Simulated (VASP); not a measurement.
# Gap, carriers and strain in HfO2, part 8 of 8

Wanted: where the band edges of HfO2 lie, how heavy the carriers are and how strain moves the gap. The start is a cell from a database of measured crystal structures.

VASP 6.6.1, plane waves and PAW; the level of theory is named at each step.

So far, least gap on mesh and path (eV): step 3 (bands on a dense mesh, LDA) 3.52; step 5 (bands with spin-orbit coupling, LDA, spin-orbit coupling) 3.51; step 8 (bands on the mesh of the strain series, LDA) 3.52; step 10 (bands of the strained cell, strain hydrostatic -0.5 %, LDA) 3.56; step 14 (bands of the strained cell, strain along x -0.5 %, LDA) 3.50.

## 18. Orbitals for bands with HSE06

This step: PBE; plane waves and PAW (Hf_pv, O) (VASP 6.6.1).

The hybrid starts from PBE orbitals, which saves many expensive cycles.

Input file INCAR:

```
SYSTEM = HfO2
PREC = Accurate
ENCUT = 520
EDIFF = 1E-05
NELM = 100
ISMEAR = 0
SIGMA = 0.02
LREAL = .FALSE.
ALGO = Normal
GGA = PE
NBANDS = 17
LORBIT = 11
LWAVE = .TRUE.
LCHARG = .FALSE.
KPAR = 4
```

Input file POSCAR:

```
HfO2
1.0
    0.0000000000      2.5575000000      2.5575000000
    2.5575000000      0.0000000000      2.5575000000
    2.5575000000      2.5575000000      0.0000000000
Hf O
1 2
Direct
    0.0000000000      0.0000000000      0.0000000000
    0.2500000000      0.2500000000      0.2500000000
    0.7500000000      0.7500000000      0.7500000000
```

Input file KPOINTS:

```
Automatic mesh
0
Gamma
6 6 6
0 0 0
```

PAW data sets: Hf_pv and O (LDA family, release 64).

Run with:

```
$ mpirun -np 4 vasp_std
```

Log:

```text
[banner, memory and clock lines left out]
running    4 mpi-ranks, on    1 nodes
 distrk:  each k-point on    1 cores,    4 groups
 distr:  one band on    1 cores,    1 groups

 POSCAR found type information on POSCAR HfO
 POSCAR found :  2 types and       3 ions
|                                                                             |
|               ----> ADVICE to this user running VASP <----                  |
|                                                                             |
|     You enforced a specific xc type in the INCAR file but a different       |
|     [... a line on the potential file left out ...]
|     I HOPE YOU KNOW WHAT YOU ARE DOING!                                     |
|                                                                             |

 LDA part: xc-table for (Slater+PW92), standard interpolation
 POSCAR, INCAR and KPOINTS ok, starting setup
 FFT: planning ... GRIDC
 FFT: planning ... GRID_SOFT
 FFT: planning ... GRID
 WAVECAR not read
 entering main loop
       N       E                     dE             d eps       ncg     rms          rms(c)
DAV:   1     0.909792678021E+02    0.90979E+02   -0.12602E+04   544   0.127E+03
DAV:   2    -0.325917922945E+02   -0.12357E+03   -0.11933E+03   725   0.292E+02
DAV:   3    -0.363004405044E+02   -0.37086E+01   -0.37009E+01   603   0.464E+01
DAV:   4    -0.363207506631E+02   -0.20310E-01   -0.20308E-01   717   0.394E+00
DAV:   5    -0.363208805008E+02   -0.12984E-03   -0.12983E-03   649   0.285E-01    0.460E+01
DAV:   6    -0.303582901306E+02    0.59626E+01   -0.25081E+01   557   0.349E+01    0.411E+01
DAV:   7    -0.302506502243E+02    0.10764E+00   -0.72037E-01   636   0.715E+00    0.293E+01
DAV:   8    -0.302295409283E+02    0.21109E-01   -0.31080E-01   562   0.532E+00    0.991E+00
DAV:   9    -0.302066525552E+02    0.22888E-01   -0.62133E-02   564   0.223E+00    0.225E+00
DAV:  10    -0.302069777436E+02   -0.32519E-03   -0.32427E-03   645   0.446E-01    0.170E-01
DAV:  11    -0.302069782500E+02   -0.50643E-06   -0.16719E-04   649   0.102E-01    0.192E-01
DAV:  12    -0.302069962949E+02   -0.18045E-04   -0.49451E-05   579   0.488E-02    0.517E-02
DAV:  13    -0.302069974060E+02   -0.11111E-05   -0.14948E-06   397   0.995E-03
   1 F= -.30206997E+02 E0= -.30206997E+02  d E =-.555390E-52
 writing wavefunctions
```

It took 2.4 s on 4 MPI ranks of Intel Xeon 6975P-C (Granite Rapids), shared host; peak memory 0.57 GiB.

From OUTCAR (step 18):

```text
   k-points           NKPTS =     16   k-points in BZ     NKDIM =     16   number of bands    NBANDS=     17

   NELECT =      22.0000    total number of electrons

 E-fermi :   4.4110

 k-point     1 :       0.0000    0.0000    0.0000
  band No.  band energies     occupation
    ...
      7      -0.9764      2.00000
      8      -0.9764      2.00000
      9       3.6069      2.00000
     10       3.6069      2.00000
     11       3.6069      2.00000
     12       8.0099      0.00000
     13       8.0099      0.00000
     14       9.8209      0.00000
     15      14.2780      0.00000
     16      14.2780      0.00000
    ...

  Total       -1.3206058     -1.3206058     -1.3206058      0.0000000      0.0000000      0.0000000
  in kB      -63.2421850    -63.2421850    -63.2421850      0.0000000      0.0000000      0.0000000
  external PRESSURE =     -63.2421850 kB  Pullay stress =       0.0000000 kB

 POSITION                                       TOTAL-FORCE (eV/Angst)
 -----------------------------------------------------------------------------------
      0.00000      0.00000      0.00000        -0.000000     -0.000000     -0.000000
      1.27875      1.27875      1.27875         0.000000      0.000000      0.000000
      3.83625      3.83625      3.83625        -0.000000     -0.000000     -0.000000
 -----------------------------------------------------------------------------------
    total drift:                                0.000000      0.000000      0.000000

  FREE ENERGIE OF THE ION-ELECTRON SYSTEM (eV)
  ---------------------------------------------------
  free  energy   TOTEN  =       -30.2069974060 eV

  energy  without entropy=      -30.2069974060  energy(sigma->0) =      -30.20699741

[... 6 parts as in an earlier step ...]

[... 10 further parts left out ...]
```

The PAW data sets were made with LDA, a small mismatch for this functional.

A gap read on the k-mesh alone can miss the band edges.

Numbers from this step:

```
bands                          : 17
irreducible k-points           : 16
symmetry operations            : 48
free energy (TOTEN)            : -30.21 eV
Fermi energy                   : 4.411 eV
pressure                       : -6.324 GPa
valence top at k               : 0.5, 0.5, 0
least direct gap at k          : 0.5, 0.5, 0
gap on the k-mesh              : 3.727 eV
least direct gap on the k-mesh : 3.727 eV
```

At this level the gap is 3.73 eV on the k-mesh of the self-consistent run, which can miss the band edges.

## 19. Bands with HSE06

This step: HSE06; plane waves and PAW (Hf_pv, O) (VASP 6.6.1).

A quarter of screened exact exchange corrects much of the semilocal gap error; its cost forces a coarser mesh.

Input file INCAR:

```
SYSTEM = HfO2
PREC = Accurate
ENCUT = 520
EDIFF = 1E-06
NELM = 100
ISMEAR = 0
SIGMA = 0.02
LREAL = .FALSE.
ALGO = Normal
LHFCALC = .TRUE.
AEXX = 0.25
GGA = PE
HFSCREEN = 0.2
LASPH = .TRUE.
NBANDS = 17
PRECFOCK = Fast
LORBIT = 11
LWAVE = .FALSE.
LCHARG = .FALSE.
KPAR = 4
ISIF = 2
```

POSCAR is that of step 18.

KPOINTS is that of step 18.

Input file KPOINTS_OPT:

```
Line mode
8
Line-mode
Reciprocal
  0.00000000   0.00000000   0.00000000 GAMMA
  0.50000000   0.00000000   0.50000000 X

  0.50000000   0.00000000   0.50000000 X
  0.50000000   0.25000000   0.75000000 W

  0.50000000   0.25000000   0.75000000 W
  0.37500000   0.37500000   0.75000000 K

  0.37500000   0.37500000   0.75000000 K
  0.00000000   0.00000000   0.00000000 GAMMA

  0.00000000   0.00000000   0.00000000 GAMMA
  0.50000000   0.50000000   0.50000000 L

  0.50000000   0.50000000   0.50000000 L
  0.62500000   0.25000000   0.62500000 U

  0.62500000   0.25000000   0.62500000 U
  0.50000000   0.25000000   0.75000000 W

  0.50000000   0.25000000   0.75000000 W
  0.50000000   0.50000000   0.50000000 L

  0.50000000   0.50000000   0.50000000 L
  0.37500000   0.37500000   0.75000000 K

  0.62500000   0.25000000   0.62500000 U
  0.50000000   0.00000000   0.50000000 X
```

The WAVECAR or CHGCAR of an earlier step is read.

Run with:

```
$ mpirun -np 4 vasp_std
```

Log:

```text
[banner, memory and clock lines left out]
running    4 mpi-ranks, on    1 nodes
 distrk:  each k-point on    1 cores,    4 groups
 distr:  one band on    1 cores,    1 groups

 POSCAR found type information on POSCAR HfO
 POSCAR found :  2 types and       3 ions
 [... a notice as in an earlier step ...]

 LDA part: xc-table for (Slater+PW92), standard interpolation
 found WAVECAR, reading the header
 POSCAR, INCAR and KPOINTS ok, starting setup
 FFT: planning ... GRIDC
 FFT: planning ... GRID_SOFT
 FFT: planning ... GRID
 reading WAVECAR
 the WAVECAR file was read successfully
 initial charge from wavefunction
 entering main loop
       N       E                     dE             d eps       ncg     rms          rms(c)
DAV:   1    -0.362851693277E+02   -0.36285E+02   -0.79470E-01   561   0.704E+00    0.209E+00
DAV:   2    -0.362750136707E+02    0.10156E-01   -0.43758E-02   618   0.185E+00    0.133E+00
DAV:   3    -0.362719844008E+02    0.30293E-02   -0.11642E-02   587   0.762E-01    0.116E+00
DAV:   4    -0.362710903531E+02    0.89405E-03   -0.14078E-03   659   0.331E-01    0.801E-01
DAV:   5    -0.362708366317E+02    0.25372E-03   -0.50542E-04   625   0.186E-01    0.474E-01
DAV:   6    -0.362707840768E+02    0.52555E-04   -0.61989E-05   618   0.733E-02    0.290E-01
DAV:   7    -0.362707683653E+02    0.15712E-04   -0.16713E-05   617   0.348E-02    0.190E-01
DAV:   8    -0.362707665663E+02    0.17990E-05   -0.36758E-06   670   0.177E-02    0.119E-01
DAV:   9    -0.362707658688E+02    0.69757E-06   -0.85810E-07   386   0.974E-03
   1 F= -.36270766E+02 E0= -.36270766E+02  d E =-.348932E-35
 Start KPOINTS_OPT (optional k-point list driver)
k-point batch [1-16\80]
       N       E                     dE             ncg
DAV:   1    -0.139959739451E+04   -0.12629E+05      544
DAV:   2    -0.353567920267E+04   -0.21361E+04      687
DAV:   3    -0.367825992324E+04   -0.14258E+03      696
DAV:   4    -0.368022974356E+04   -0.19698E+01      693
DAV:   5    -0.368024742085E+04   -0.17677E-01      701
DAV:   6    -0.368024768720E+04   -0.26635E-03      699
DAV:   7    -0.368024769152E+04   -0.43248E-05      592
DAV:   8    -0.368024769167E+04   -0.14651E-06      539
[...]
k-point batch [65-80\80]
       N       E                     dE             ncg
DAV:   1    -0.149051889881E+04   -0.15322E+05      544
DAV:   2    -0.354461695026E+04   -0.20541E+04      686
DAV:   3    -0.367983038800E+04   -0.13521E+03      651
DAV:   4    -0.368197167784E+04   -0.21413E+01      719
DAV:   5    -0.368198946319E+04   -0.17785E-01      700
DAV:   6    -0.368198967382E+04   -0.21063E-03      697
DAV:   7    -0.368198967745E+04   -0.36250E-05      618
DAV:   8    -0.368198967758E+04   -0.13478E-06      528
```

The job ended after 9.1 min (4 MPI ranks; peak memory 1.2 GiB; 36 min of CPU time).

Parts of OUTCAR (step 19):

```text
   k-points           NKPTS =     16   k-points in BZ     NKDIM =    216   number of bands    NBANDS=     17

   NELECT =      22.0000    total number of electrons

  exchange ACFDT corr.  =         0.00000000  see jH, gK, PRB 81, 115126

 E-fermi :   3.3247

 k-point     1 :       0.0000    0.0000    0.0000
  band No.  band energies     occupation
    ...
      7      -2.4556      2.00000
      8      -2.4556      2.00000
      9       2.4982      2.00000
     10       2.4982      2.00000
     11       2.4982      2.00000
     12       8.5646      0.00000
     13       8.5646      0.00000
     14      10.3516      0.00000
     15      15.1786      0.00000
     16      15.1786      0.00000
    ...

  Total       -2.8545135     -2.8545135     -2.8545135      0.0000000      0.0000000     -0.0000000
  in kB     -136.6991353   -136.6991353   -136.6991353      0.0000000      0.0000000     -0.0000000
  external PRESSURE =    -136.6991353 kB  Pullay stress =       0.0000000 kB

 POSITION                                       TOTAL-FORCE (eV/Angst)
 -----------------------------------------------------------------------------------
      0.00000      0.00000      0.00000        -0.000000     -0.000000      0.000000
      1.27875      1.27875      1.27875         0.000000      0.000000      0.000000
      3.83625      3.83625      3.83625        -0.000000     -0.000000     -0.000000
 -----------------------------------------------------------------------------------
    total drift:                                0.000001      0.000001      0.000001

  FREE ENERGIE OF THE ION-ELECTRON SYSTEM (eV)
  ---------------------------------------------------
  free  energy   TOTEN  =       -36.2707658688 eV

  energy  without entropy=      -36.2707658688  energy(sigma->0) =      -36.27076587

[... 7 parts as in an earlier step ...]

[... 9 further parts left out ...]
```

Numbers from this step:

```yaml
scf_cycles: 9
free_energy_toten: -36.27 eV
fermi_energy: 3.325 eV
pressure: -13.67 GPa
least_gap_on_mesh_and_path: 5.281 eV
least_direct_gap_on_mesh_and_path: 5.281 eV
valence_top_at_k: 0.5, 0, 0.5
```

The electronic bands at the labelled points (eV, zero at the valence-band top; v1 is the highest filled band, c1 the lowest empty one):

| point | v4 | v3 | v2 | v1 | c1 | c2 | c3 | c4 |
| --- | --- | --- | --- | --- | --- | --- | --- | --- |
| Γ | -5.61 | -0.66 | -0.66 | -0.66 | 5.41 | 5.41 | 7.20 | 12.02 |
| 0.43 of the way | -3.78 | -3.58 | -0.68 | -0.68 | 5.99 | 6.02 | 9.20 | 10.55 |
| X | -3.73 | -1.60 | -1.60 | 0.00 | 5.28 | 7.11 | 8.04 | 9.64 |
| 0.57 of the way | -3.37 | -2.04 | -1.51 | -0.13 | 5.82 | 7.00 | 8.17 | 9.06 |
| W | -2.73 | -2.73 | -1.45 | -0.22 | 6.34 | 6.74 | 8.50 | 8.50 |
| 0.57 of the way | -3.26 | -2.41 | -1.41 | -0.31 | 5.99 | 6.93 | 8.36 | 8.87 |
| K | -3.57 | -2.34 | -1.40 | -0.35 | 5.82 | 7.02 | 8.35 | 8.98 |
| 0.57 of the way | -3.87 | -2.60 | -2.02 | -0.63 | 5.89 | 6.40 | 8.63 | 10.25 |
| Γ | -5.61 | -0.66 | -0.66 | -0.66 | 5.41 | 5.41 | 7.20 | 12.02 |
| 0.43 of the way | -4.49 | -1.81 | -1.31 | -1.31 | 6.02 | 6.02 | 8.44 | 10.69 |
| L | -3.26 | -2.89 | -1.99 | -1.99 | 6.15 | 6.15 | 8.41 | 10.62 |
| 0.43 of the way | -4.05 | -2.19 | -1.99 | -1.45 | 6.07 | 6.46 | 8.40 | 9.93 |
| U | -3.57 | -2.34 | -1.40 | -0.35 | 5.82 | 7.02 | 8.35 | 8.98 |
| 0.43 of the way | -3.26 | -2.41 | -1.41 | -0.31 | 5.99 | 6.93 | 8.36 | 8.87 |
| W | -2.73 | -2.73 | -1.45 | -0.22 | 6.34 | 6.74 | 8.50 | 8.50 |
| 0.43 of the way | -3.53 | -2.46 | -1.31 | -1.14 | 6.13 | 6.62 | 8.44 | 9.37 |
| L | -3.26 | -2.89 | -1.99 | -1.99 | 6.15 | 6.15 | 8.41 | 10.62 |
| 0.43 of the way | -4.05 | -2.19 | -1.99 | -1.45 | 6.07 | 6.46 | 8.40 | 9.93 |
| K | -3.57 | -2.34 | -1.40 | -0.35 | 5.82 | 7.02 | 8.35 | 8.98 |
| jump to U | -3.57 | -2.34 | -1.40 | -0.35 | 5.82 | 7.02 | 8.35 | 8.98 |
| 0.43 of the way | -3.68 | -1.86 | -1.52 | -0.09 | 5.55 | 7.08 | 8.12 | 9.30 |
| X | -3.73 | -1.60 | -1.60 | 0.00 | 5.28 | 7.11 | 8.04 | 9.64 |

Of the projections kept (Hf, O), the largest for each band there; the rest of the weight can lie on other orbitals:

| point | v4 | v3 | v2 | v1 | c1 | c2 | c3 | c4 |
| --- | --- | --- | --- | --- | --- | --- | --- | --- |
| Γ | O 0.66 | O 0.94 | O 0.94 | O 0.94 | Hf 1.00 | Hf 1.00 | Hf 0.53 | Hf 0.71 |
| X | O 0.78 | O 0.77 | O 0.77 | O 1.00 | Hf 0.85 | Hf 1.00 | Hf 0.87 | Hf 0.82 |
| W | O 0.78 | O 0.78 | O 0.76 | O 1.00 | Hf 0.75 | Hf 0.98 | Hf 0.87 | Hf 0.87 |
| K | O 0.77 | O 0.75 | O 0.81 | O 0.97 | Hf 0.82 | Hf 0.95 | Hf 0.86 | Hf 0.85 |
| Γ | O 0.66 | O 0.94 | O 0.94 | O 0.94 | Hf 1.00 | Hf 1.00 | Hf 0.53 | Hf 0.71 |
| L | O 0.80 | O 0.86 | O 0.85 | O 0.85 | Hf 0.98 | Hf 0.98 | Hf 0.91 | O 0.76 |

The electronic bands as a text plot (rows in eV, shown from -6.8 to 8.5 only):

```
    8.2 |  +    ++++++++++     +    +++++++++++++++++++++++++++++
    7.5 | +                     ++ +
    6.9 |+     +++++++++++++++    +          ++++++++      ++++++
    6.3 |   +++      +++      ++     ++++++++   ++++++++++++
    5.6 |+++ ++++ +++   +++++++++++++        +++            ++++
    5.0 |        +                                              +
    4.4 |
    3.7 |
    3.1 |
    2.5 |
    1.8 |
    1.2 |
    0.5 |
   -0.1 |       **********                     *****          ***
   -0.7 |******           ***********        **     *       **
   -1.4 | *    ************    *    ***    ************   *******
   -2.0 |  *       **      *  **     * ******        ******   **
   -2.6 |    **      *****  ***       ** *** ******** **** ***
   -3.3 |          *** *******         ****    ***  *  ***
   -3.9 |   *   ****       *  *       *    ****      **   *******
   -4.5 |  * ***    *  **** ****     * ***** ****    ***** ***
   -5.2 | ***        **    ******* ****     *    *****    **
   -5.8 |**    *     ******     ****         *******        **
   -6.4 |       *****                                         ***
         Γ       X    W  K        Γ      L     U  W     L   K|U X
```

At this level the gap is 5.28 eV.

The path shows a direct gap of 5.28 eV (valence top at X, conduction bottom at X).

## 20. Outcome

```yaml
gap_lda: 3.52 eV
gap_with_spin_orbit_coupling: 3.51 eV
gap_hse06_without_spin_orbit_coupling: 5.28 eV
electron_masses_over_edge_bands_and_x_y_z_with_spin_orbit_coupling: 0.72 to 1.2 electron masses
hole_masses_over_edge_bands_and_x_y_z_with_spin_orbit_coupling: 0.28 to 3.1 electron masses
mean_electronic_dielectric_constant: 5.39
```

What this shows: In this Fm-3m structure, which need not be the stable phase, the LDA gap is 3.52 eV and direct. Spin-orbit coupling changes the gap by -0.02 eV. HSE06, on a coarser mesh, gives 5.28 eV, 1.76 eV more. The two step lengths give masses within 0 % of each other, so the edges are near parabolic along x, y and z; other directions were not tested. Stretching all axes by 0.5 % moves the gap by -39 meV. Where a small direct gap sets a mass, a semilocal functional that makes the gap too small makes the mass too light; phonons, excitons and temperature are left out.

[Lines on the potential files, build, host, timing and source positions are cut from VASP's logs without a mark.]

[Logs are printed without paths, hosts, clocks, repeated set-up lines and the standing remarks that a program may print on its own settings, such as how far it seeks lower states.]

[Hosts, paths, dates, database ids (printed as entryN), source tags and the programs' standing remarks are cut or masked in the printed files.]

[In band tables of VASP the shares of atoms and orbitals are scaled to a sum of 1 inside the atoms' spheres.]
